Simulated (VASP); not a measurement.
# Ta2Se (P4/nmm) in VASP: further runs

Runs on Ta2Se. Level: PBEsol. Tasks: single point.

Program: VASP 6.6.1. These are calculated values, not measurements. Logs are shortened: lines on timing, memory, paths and dates and some standing lists are left out, and cuts for length are marked.

## 1. The cell of the first run

Symmetry: P4/nmm, No. 129, tetragonal system. Conventional cell: a = 3.334 Å, b = 3.334 Å, c = 9.388 Å, α = 90.00°, β = 90.00°, γ = 90.00°. Ta (site symmetry 4mm) has 5 Se at 2.63 to 3.45 Å and 9 Ta at 2.87 to 3.33 Å within 3.5 Å. Within 3.7 Å of Ta (site symmetry 4mm) lie 13 Ta at 2.79 to 3.33 Å and 1 Se at 2.80 Å. Se (site symmetry 4mm) has 6 Ta at 2.63 to 3.45 Å and 8 Se at 3.28 to 3.33 Å within 3.5 Å.

## 2. Single point, PBEsol (17.39 Å³/atom)

Contents of INCAR:

```
ALGO     = Normal         # electronic algorithm
EDIFF    = 1E-6           # SCF threshold, eV
ENCUT    = 520            # plane-wave cutoff, eV
GGA      = PS             # functional
ISIF     = 2              # what is computed and relaxed
ISMEAR   = 0              # smearing method
LASPH    = True           # aspherical terms in the spheres
LCHARG   = True           # write CHGCAR
LELF     = True           # ELF
LREAL    = False          # projectors in reciprocal space
LVHAR    = True         
LWAVE    = False          # write WAVECAR
NBANDS   = 37             # bands
NELM     = 60             # most SCF steps
PREC     = Accurate       # precision mode
SIGMA    = 0.1            # smearing width, eV
```

Contents of KPOINTS:

```
k-points
0
Gamma
  10 10 4
```

Contents of POSCAR:

```
Ta2Se
1.0
    3.3341873570      0.0000000000      0.0000000000
    0.0000000000      3.3341873570      0.0000000000
    0.0000000000      0.0000000000      9.3877656034
Ta Se
4 2
Direct
    0.5000000000      0.0000000000      0.7457284007
    0.0000000000      0.5000000000      0.2542715993
    0.5000000000      0.0000000000      0.0796909800
    0.0000000000      0.5000000000      0.9203090200
    0.5000000000      0.0000000000      0.3784649443
    0.0000000000      0.5000000000      0.6215350557
```

Potentials or basis: VASP PAW PBE potentials, release 64 (Ta_pv, Se).

Run with:

```bash
$ cat potpaw_PBE.64/Ta_pv/POTCAR potpaw_PBE.64/Se/POTCAR > POTCAR
$ mpirun -np 1 vasp_std > vasp.out
```

OUTCAR:

```text
EDIFF = 1E-6
   ENCUT = 520
   GGA = PS
   ISIF = 2
   ISMEAR = 0
   LASPH = True
   LREAL = False
   NELM = 60
   PREC = Accurate

 ion  position               nearest neighbor table
   1  0.500  0.000  0.746-   6 2.63   6 2.63   6 2.63   6 2.63   4 2.87   4 2.87   4 2.87   4 2.87
                             3 3.14
   2  0.000  0.500  0.254-   5 2.63   5 2.63   5 2.63   5 2.63   3 2.87   3 2.87   3 2.87   3 2.87
                             4 3.14
   3  0.500  0.000  0.080-   4 2.79   4 2.79   4 2.79   4 2.79   5 2.80   2 2.87   2 2.87   2 2.87
                             2 2.87   1 3.14
   4  0.000  0.500  0.920-   3 2.79   3 2.79   3 2.79   3 2.79   6 2.80   1 2.87   1 2.87   1 2.87
                             1 2.87   2 3.14
   5  0.500  0.000  0.378-   2 2.63   2 2.63   2 2.63   2 2.63   3 2.80
   6  0.000  0.500  0.622-   1 2.63   1 2.63   1 2.63   1 2.63   4 2.80

  LATTYP: Found a simple tetragonal cell.
 ALAT       =     3.3341873570
 C/A-ratio  =     2.8156083022

  Lattice vectors:

 A1 = (   3.3341873570,   0.0000000000,   0.0000000000)
 A2 = (   0.0000000000,   3.3341873570,   0.0000000000)
 A3 = (   0.0000000000,   0.0000000000,   9.3877656034)

Analysis of symmetry for initial positions (statically):
=====================================================================
 Subroutine PRICEL returns:
 Original cell was already a primitive cell.

 Routine SETGRP: Setting up the symmetry group for a
 simple tetragonal supercell.

 Subroutine GETGRP returns: Found 16 space group operations
 (whereof  8 operations were pure point group operations)
 out of a pool of 16 trial point group operations.

The static configuration has the point symmetry D_2d.
 The point group associated with its full space group is D_4h.

Analysis of symmetry for dynamics (positions and initial velocities):
=====================================================================
 Subroutine PRICEL returns:
 Original cell was already a primitive cell.

 Routine SETGRP: Setting up the symmetry group for a
 simple tetragonal supercell.

 Subroutine GETGRP returns: Found 16 space group operations
 (whereof  8 operations were pure point group operations)
 out of a pool of 16 trial point group operations.

The dynamic configuration has the point symmetry D_2d.
 The point group associated with its full space group is D_4h.

 Subroutine INISYM returns: Found 16 space group operations
 (whereof  8 operations are pure point group operations),
 and found     1 'primitive' translations

----------------------------------------------------------------------------------------

                                     Primitive cell

  volume of cell :     104.3620

  direct lattice vectors                    reciprocal lattice vectors
     3.334187357  0.000000000  0.000000000     0.299923158  0.000000000  0.000000000
     0.000000000  3.334187357  0.000000000     0.000000000  0.299923158  0.000000000
     0.000000000  0.000000000  9.387765603     0.000000000  0.000000000  0.106521620

  length of vectors
     3.334187357  3.334187357  9.387765603     0.299923158  0.299923158  0.106521620

  position of ions in fractional coordinates (direct lattice)
     0.500000000  0.000000000  0.745728401
     0.000000000  0.500000000  0.254271599
     0.500000000  0.000000000  0.079690980
     0.000000000  0.500000000  0.920309020
     0.500000000  0.000000000  0.378464944
     0.000000000  0.500000000  0.621535056

  ion indices of the primitive-cell ions
   primitive index   ion index
                 1           1
                 2           2
                 3           3
                 4           4
                 5           5
                 6           6

----------------------------------------------------------------------------------------

 KPOINTS: k-points

Automatic generation of k-mesh.
 Grid dimensions read from file:
 generate k-points for:   10   10    4

 Generating k-lattice:

  Cartesian coordinates                     Fractional coordinates (reciprocal lattice)
     0.029992316  0.000000000  0.000000000     0.100000000  0.000000000  0.000000000
     0.000000000  0.029992316  0.000000000     0.000000000  0.100000000  0.000000000
     0.000000000  0.000000000  0.026630405     0.000000000  0.000000000  0.250000000

  Length of vectors
     0.029992316  0.029992316  0.026630405

  Shift w.r.t. Gamma in fractional coordinates (k-lattice)
     0.000000000  0.000000000  0.000000000

 Subroutine IBZKPT returns following result:
 ===========================================

 Found     63 irreducible k-points:

 Following reciprocal coordinates:
            Coordinates               Weight
  0.000000  0.000000  0.000000      1.000000
  0.100000  0.000000  0.000000      4.000000
  0.200000  0.000000  0.000000      4.000000
  0.300000  0.000000  0.000000      4.000000
  0.400000  0.000000  0.000000      4.000000
  0.500000  0.000000  0.000000      2.000000
[... 16 lines left out ...]
  0.100000  0.000000  0.250000      8.000000
  0.200000  0.000000  0.250000      8.000000
 [... further k-points ...]
   k-points           NKPTS =     63   k-points in BZ     NKDIM =     63   number of bands    NBANDS=     37
   number of dos      NEDOS =    301   number of ions     NIONS =      6
   total plane-waves  NPLWV =  54880
   dimension x,y,z NGX =    28 NGY =   28 NGZ =   70
   dimension x,y,z NGXF=    56 NGYF=   56 NGZF=  140
   ions per type =               4   2
   NGX,Y,Z   is equivalent  to a cutoff of  13.96, 13.96, 12.40 a.u.
   NGXF,Y,Z  is equivalent  to a cutoff of  27.92, 27.92, 24.79 a.u.
 SYSTEM =  unknown system
   PREC   = accura    normal or accurate (medium, high low for compatibility)
   ISTART =      0    job   : 0-new  1-cont  2-samecut
   ICHARG =      2    charge: 1-file 2-atom 10-const
   ISPIN  =      1    spin polarized calculation?
   LNONCOLLINEAR =      F non collinear calculations
   LSORBIT =      F    spin-orbit coupling
   LASPH  =      T    aspherical Exc in radial PAW
   ENCUT  =  520.0 eV  38.22 Ry    6.18 a.u.   6.20  6.20 17.46*2*pi/ulx,y,z
   NELM   =     60;   NELMIN=  2; NELMDL= -5     # of ELM steps
   EDIFF  = 0.1E-05   stopping-criterion for ELM
   LREAL  =      F    real-space projection
   EDIFFG = 0.1E-04   stopping-criterion for IOM
   NSW    =      0    number of steps for IOM
   IBRION =     -1    ionic relax: 0-MD 1-quasi-New 2-CG
   NFREE  =      0    steps in history (QN), initial steepest desc. (CG)
   ISIF   =      2    stress and relaxation
   ISYM   =      2    0-nonsym 1-usesym 2-fastsym
   POTIM  = 0.5000    time-step for ionic-motion
   TEBEG  =    0.0;   TEEND  =   0.0 temperature during run
   PSTRESS=    0.0 pullay stress
   NELECT =      56.0000    total number of electrons
   NUPDOWN=      -1.0000    fix difference up-down
   EMIN   =  10.00;   EMAX   =-10.00  energy-range for DOS
   EFERMI =   0.00;   METHOD = LEGACY
   ISMEAR =     0;   SIGMA  =   0.10  broadening in eV -4-tet -1-fermi 0-gaus
   EFERMI_NEDOS =   21; number of points for ismear=-14 and -15
   IALGO  =     38    algorithm
   IMIX   =      4    mixing-type and parameters
     AMIX     =   0.40;   BMIX     =  1.00
     AMIX_MAG =   1.60;   BMIX_MAG =  1.00
  volume/ion in A,a.u.               =      17.39       117.38
  Fermi-wavevector in a.u.,A,eV,Ry     =   1.330322  2.513944 24.078999  1.769757
  Thomas-Fermi vector in A             =   2.459418
   LORBIT       =      0    0 simple, 1 ext, 2 COOP (PROOUT), +10 PAW based schemes
   GGA     = PS    functional components
   LHFCALC =     F    Hartree Fock is set to
   AEXX    =    0.0000 exact exchange contribution
   IVDW    =     0    specifies the selected vdW correction
   LEPSILON=     F    determine dielectric tensor
   LRPA    =     F    only Hartree local field effects (RPA)
 non-spin polarized calculation
 Gauss-broadening in eV      SIGMA  =   0.10
  energy-cutoff  :      520.00
  volume of cell :      104.36
 maximum number of plane-waves:      2840
 NGX is ok and might be reduce to    28
   NGX = 13   NGY = 13   NGZ = 35

 number of electron      55.9999990 magnetization

 Free energy of the ion-electron system (eV)
  ---------------------------------------------------
  ext. energy  EPLUGINS =         0.00000000
  ---------------------------------------------------
  free energy    TOTEN  =       -60.69634219 eV

  energy without entropy =      -60.68297285  energy(sigma->0) =      -60.68965752

 E-fermi :   7.0406     XC(G=0): -12.3420

 val. band max:        7.0343616248   @ k =   0.2000   0.2000   0.5000
 cond. band min:       7.0527862234   @ k =   0.1000   0.0000   0.2500
 fundamental gap:      0.0184245986
 Fermi energy:         7.0405888497

 k-point     1 :       0.0000    0.0000    0.0000
  band No.  band energies     occupation
      1     -27.8638      2.00000
      2     -27.8638      2.00000
      3     -27.8407      2.00000
      4     -27.8407      2.00000
      5     -27.7828      2.00000
      6     -27.7302      2.00000
[... 29 lines left out ...]
     36       9.6311      0.00000
     37       9.6322      0.00000

 k-point     2 :       0.1000    0.0000    0.0000
  band No.  band energies     occupation
      1     -27.8846      2.00000
      2     -27.8755      2.00000
      3     -27.8568      2.00000
      4     -27.8361      2.00000
      5     -27.7917      2.00000
      6     -27.7284      2.00000
[... 29 lines left out ...]
     36       9.6435      0.00000
     37       9.8713      0.00000

 k-point     3 :       0.2000    0.0000    0.0000
  band No.  band energies     occupation
      1     -27.9575      2.00000
      2     -27.9400      2.00000
      3     -27.8383      2.00000
      4     -27.8239      2.00000
      5     -27.8151      2.00000
      6     -27.7283      2.00000
[... 29 lines left out ...]
     36       9.5313      0.00000
     37      10.1562      0.00000
[... 761 lines left out ...]
 k-point    23 :       0.1000    0.0000    0.2500
  band No.  band energies     occupation
      1     -27.8846      2.00000
      2     -27.8756      2.00000
      3     -27.8567      2.00000
      4     -27.8362      2.00000
      5     -27.7928      2.00000
      6     -27.7271      2.00000
[... 29 lines left out ...]
     36       9.6516      0.00000
     37       9.9386      0.00000

 k-point    24 :       0.2000    0.0000    0.2500
  band No.  band energies     occupation
      1     -27.9575      2.00000
      2     -27.9400      2.00000
      3     -27.8383      2.00000
      4     -27.8239      2.00000
      5     -27.8159      2.00000
      6     -27.7273      2.00000
[... 29 lines left out ...]
     36       9.9550      0.00000
     37      10.1373      0.00000

 [... further k-points ...]

------------------------ aborting loop because EDIFF is reached ----------------------------------------

  FORCE on cell =-STRESS in cart. coord.  units (eV):
  Direction    XX          YY          ZZ          XY          YZ          ZX
  --------------------------------------------------------------------------------------
  -------------------------------------------------------------------------------------
  Total        3.4783168      3.4783168      3.4186898      0.0000000      0.0000000     -0.0000000
  in kB       53.3995354     53.3995354     52.4841349      0.0000000      0.0000000     -0.0000000
  external PRESSURE =      53.0944019 kB  Pullay stress =       0.0000000 kB

 VOLUME and BASIS-vectors are now :
 -----------------------------------------------------------------------------
  energy-cutoff  :      520.00
  volume of cell :      104.36
      direct lattice vectors                 reciprocal lattice vectors
     3.334187357  0.000000000  0.000000000     0.299923158  0.000000000  0.000000000
     0.000000000  3.334187357  0.000000000     0.000000000  0.299923158  0.000000000
     0.000000000  0.000000000  9.387765603     0.000000000  0.000000000  0.106521620

 POSITION                                       TOTAL-FORCE (eV/Angst)
 -----------------------------------------------------------------------------------
      1.66709      0.00000      7.00072        -0.000000      0.000000      0.029780
      0.00000      1.66709      2.38704         0.000000      0.000000     -0.029780
      1.66709      0.00000      0.74812         0.000000     -0.000000     -0.000672
      0.00000      1.66709      8.63965        -0.000000      0.000000      0.000672
      1.66709      0.00000      3.55294        -0.000000      0.000000      0.041399
      0.00000      1.66709      5.83483        -0.000000      0.000000     -0.041399
 -----------------------------------------------------------------------------------
    total drift:                                0.000000      0.000000     -0.000000

  FREE ENERGIE OF THE ION-ELECTRON SYSTEM (eV)
  ---------------------------------------------------
  free  energy   TOTEN  =       -60.6963421874 eV

  energy  without entropy=      -60.6829728536  energy(sigma->0) =      -60.68965752
```

Run time: 87 s. Hardware: 1 thread of Intel Xeon 6975P-C (Granite Rapids), shared host; peak memory 0.34 GiB.

Results:

```yaml
Free_energy: -60.6963 eV
Pressure: 5.3 GPa
Largest_force: 0.041 eV/Å
Band_gap_on_the_k_mesh: zero (bands 28 and 29 overlap by 0.37 eV)
```

Forces in eV/Å, atoms in the order of the input:
```
Ta   0.000  0.000  0.030
Ta   0.000  0.000 -0.030
Ta   0.000  0.000 -0.001
Ta   0.000  0.000  0.001
Se   0.000  0.000  0.041
Se   0.000  0.000 -0.041
```

Caveat: the cell stands under pressure; the PAW data sets were made with another functional, which shifts forces and pressure a little; spin-orbit coupling is left out, which moves the levels of the heavy elements.

## 3. Single point, PBEsol (17.95 Å³/atom)

This run uses another cell than the first one, of 17.95 Å³/atom.

Contents of INCAR:

```
SYSTEM = Ta2Se
  ALGO = Normal
  EDIFF = 1E-6
  ENCUT = 520
  GGA = PS
  ISIF = 2
  ISMEAR = 0
  LASPH = .TRUE.
  LCHARG = .FALSE.
  LREAL = .FALSE.
  LWAVE = .FALSE.
  NBANDS = 37
  NELM = 80
  PREC = Accurate
  SIGMA = 0.1
```

Contents of KPOINTS:

```
k-points
0
G
  10 10 4
  0 0 0
```

Contents of POSCAR:

```
Ta2Se
1.0
    3.3485585116      0.0000000000      0.0000000000
    0.0000000000      3.3485585116      0.0000000000
    0.0000000000      0.0000000000      9.6044021155
Ta Se
4 2
Direct
    0.5000000000      0.0000000000      0.7519910914
    0.0000000000      0.5000000000      0.2480089086
    0.5000000000      0.0000000000      0.0779608468
    0.0000000000      0.5000000000      0.9220391532
    0.5000000000      0.0000000000      0.3713087822
    0.0000000000      0.5000000000      0.6286912178
```

Potentials or basis: VASP PAW PBE potentials, release 64 (Ta_pv, Se).

Run with:

```bash
$ cat potpaw_PBE.64/Ta_pv/POTCAR potpaw_PBE.64/Se/POTCAR > POTCAR
$ mpirun -np 1 vasp_std > vasp.out
```

It took 91 s on 1 thread of Intel Xeon 6975P-C (Granite Rapids), shared host; peak memory 0.36 GiB.

Results (log left out):

```yaml
Free_energy: -60.7708 eV
Pressure: 2.3 GPa
Largest_force: 0.044 eV/Å
Band_gap_on_the_k_mesh: zero (bands 28 and 29 overlap by 0.39 eV)
```

Forces in eV/Å, atoms in the order of the input:
```
Ta   0.000  0.000  0.022
Ta   0.000  0.000 -0.022
Ta   0.000  0.000 -0.007
Ta   0.000  0.000  0.007
Se   0.000  0.000  0.044
Se   0.000  0.000 -0.044
```

Stress tensor (GPa, compression positive):
```
2.31 0.00 0.00
0.00 2.31 0.00
0.00 0.00 2.23
```

Levels at points of the mesh, in eV from the Fermi level:
| k point | band 26 | band 27 | band 28 | band 29 | band 30 | band 31 |
| --- | --- | --- | --- | --- | --- | --- |
| (0.00, 0.00, 0.00) | -0.18 | 0.17 | 0.17 | 0.38 | 0.38 | 0.67 |
| (0.50, 0.00, 0.00) | -1.45 | -1.18 | -1.18 | 0.57 | 0.57 | 1.22 |
| (0.50, 0.50, 0.00) | -1.95 | -0.34 | -0.34 | 1.32 | 1.32 | 2.83 |
| (0.00, 0.00, 0.50) | -0.18 | 0.17 | 0.17 | 0.36 | 0.36 | 0.66 |
| (0.50, 0.00, 0.50) | -1.51 | -1.00 | -1.00 | 0.79 | 0.79 | 1.55 |
| (0.50, 0.50, 0.50) | -1.95 | -0.30 | -0.30 | 0.70 | 0.70 | 2.87 |

Caveat: the PAW data sets were made with another functional, which shifts forces and pressure a little; spin-orbit coupling is left out, which moves the levels of the heavy elements.

## 4. Single point, PBEsol

This run uses another cell than the first one, of 18.50 Å³/atom.

Contents of INCAR:

```
SYSTEM = Ta2Se
ALGO     = Normal         ! electronic algorithm
EDIFF    = 1E-6           ! SCF threshold, eV
ENCUT    = 520            ! plane-wave cutoff, eV
GGA      = PS             ! functional
ISIF     = 2              ! what is computed and relaxed
ISMEAR   = 0              ! smearing method
LASPH    = .True.         ! aspherical terms in the spheres
LCHARG   = .False.        ! write CHGCAR
LREAL    = .False.        ! projectors in reciprocal space
LWAVE    = .False.        ! write WAVECAR
NBANDS   = 37             ! bands
NELM     = 100            ! most SCF steps
PREC     = Accurate       ! precision mode
SIGMA    = 0.1            ! smearing width, eV
```

Contents of KPOINTS:

```
k-points
0
Gamma
  10 10 4
  0 0 0
```

Contents of POSCAR:

```
Ta2Se
1.0
    3.3576439810      0.0000000000      0.0000000000
    0.0000000000      3.3576439810      0.0000000000
    0.0000000000      0.0000000000      9.8479332138
Ta Se
4 2
Direct
    0.5000000000      0.0000000000      0.7585486629
    0.0000000000      0.5000000000      0.2414513371
    0.5000000000      0.0000000000      0.0761793341
    0.0000000000      0.5000000000      0.9238206659
    0.5000000000      0.0000000000      0.3636006250
    0.0000000000      0.5000000000      0.6363993750
```

Run with:

```bash
$ cat potpaw_PBE.64/Ta_pv/POTCAR potpaw_PBE.64/Se/POTCAR > POTCAR
$ mpirun -np 1 vasp_std > vasp.out
```

Wall time 1.7 min (1 thread of Intel Xeon 6975P-C (Granite Rapids), shared host); peak memory 0.36 GiB.

Results (log left out):

```yaml
Free_energy: -60.7927 eV
Pressure: 0.3 GPa
Largest_force: 0.036 eV/Å
Band_gap_on_the_k_mesh: zero (bands 28 and 29 overlap by 0.37 eV)
```

Forces in eV/Å, atoms in the order of the input:
```
Ta   0.000  0.000  0.015
Ta   0.000  0.000 -0.015
Ta   0.000  0.000 -0.008
Ta   0.000  0.000  0.008
Se   0.000  0.000  0.036
Se   0.000  0.000 -0.036
```

Levels at points of the mesh, in eV from the Fermi level:
| k point | band 25 | band 26 | band 27 | band 28 | band 29 | band 30 | band 31 | band 32 |
| --- | --- | --- | --- | --- | --- | --- | --- | --- |
| (0.00, 0.00, 0.00) | -1.28 | -0.18 | 0.20 | 0.20 | 0.39 | 0.39 | 0.69 | 1.36 |
| (0.50, 0.00, 0.00) | -1.45 | -1.45 | -1.19 | -1.19 | 0.61 | 0.61 | 1.30 | 1.30 |
| (0.50, 0.50, 0.00) | -1.90 | -1.90 | -0.36 | -0.36 | 1.29 | 1.29 | 2.78 | 2.78 |
| (0.00, 0.00, 0.50) | -1.24 | -0.18 | 0.19 | 0.19 | 0.37 | 0.37 | 0.68 | 0.82 |
| (0.50, 0.00, 0.50) | -1.48 | -1.48 | -1.04 | -1.04 | 0.78 | 0.78 | 1.52 | 1.52 |
| (0.50, 0.50, 0.50) | -1.90 | -1.90 | -0.32 | -0.32 | 0.76 | 0.76 | 2.86 | 2.86 |

Caveat: the PAW data sets were made with another functional, which shifts forces and pressure a little; spin-orbit coupling is left out, which moves the levels of the heavy elements.

(Part 1 of 2 ends here.)
